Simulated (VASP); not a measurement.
Crystal: MgTe2Pt2.

```
Te Pt Mg
1.0
     1.98576    1.14648    7.16215
    -1.98576    1.14648    7.16215
     0.00000   -2.29295    7.16215
Te Pt Mg
2 2 1
Cartesian
  0.0000 0.0000 12.4107
  0.0000 0.0000 8.4615
  0.0000 0.0000 18.3322
  0.0000 0.0000 2.5400
  0.0000 0.0000 -0.3071
```

The cell isn't the ideal one: 1 Mg put on empty site 1 of 1 host cells, relaxed.

| Item | Value |
| --- | --- |
| Program | VASP 6.6.1 |
| Task | relaxation of cell and atoms |
| Functional | PBE |
| Dispersion | D3(BJ) |
| Potentials or basis | VASP PAW PBE potentials, release 64 (Te, Pt, Mg) |
| Cutoff | 600 eV |
| k mesh | 6 × 6 × 6 |
| Occupations | gaussian, width 0.1 eV |
| Spin | no spin polarisation |

At the start: pressure 10.1 GPa; volume 19.57 Å³/atom.

Task: Where does the relaxation end?

Result: Over 9 steps the energy falls by 72.9 meV/atom and the volume is 21.14 Å³/atom (+8.0 %); space group R-3m (No. 166, to 0.05 Å).

The path:
```tsv
step	energy change (eV)	largest force (eV/Å)	pressure (GPa)	volume (Å³)
1	0.0000	0.2923	10.07	97.83
2	0.0505	0.8880	-8.86	116.24
3	-0.2604	0.5071	-0.85	105.98
4	-0.2605	0.4985	-0.67	105.81
5	-0.3201	0.3477	-0.42	105.64
6	-0.3603	0.2357	0.15	105.25
7	-0.3603	0.2316	0.14	105.27
8	-0.3644	0.0651	-0.07	105.58
9	-0.3647	0.0167	-0.14	105.68
```

Final structure:
```xyz
5
Lattice="2.1002 1.2126 6.9160 -2.1002 1.2126 6.9160 0.0000 -2.4251 6.9160" Properties=species:S:1:pos:R:3 pbc="T T T"
Te    0.0000    0.0000   11.9251
Te    0.0000    0.0000    8.2298
Pt    0.0000    0.0000   17.7075
Pt    0.0000    0.0000    2.4474
Mg    0.0000    0.0000   20.4515
```

Caveat: pairwise dispersion overbinds metals, which lowers pressure and volume; the relaxation stopped at a loose force limit of 0.05 eV/Å, so its end isn't a converged minimum.

Time and hardware: the PBE+D3(BJ) cell relaxation behind this (5 atoms in its input) took 12 min of wall time on one MPI rank of Intel Xeon 6975P-C (Granite Rapids). The command was `mpirun -np 1 vasp_std > vasp.out`. The machine was shared with other jobs, which can slow a run.
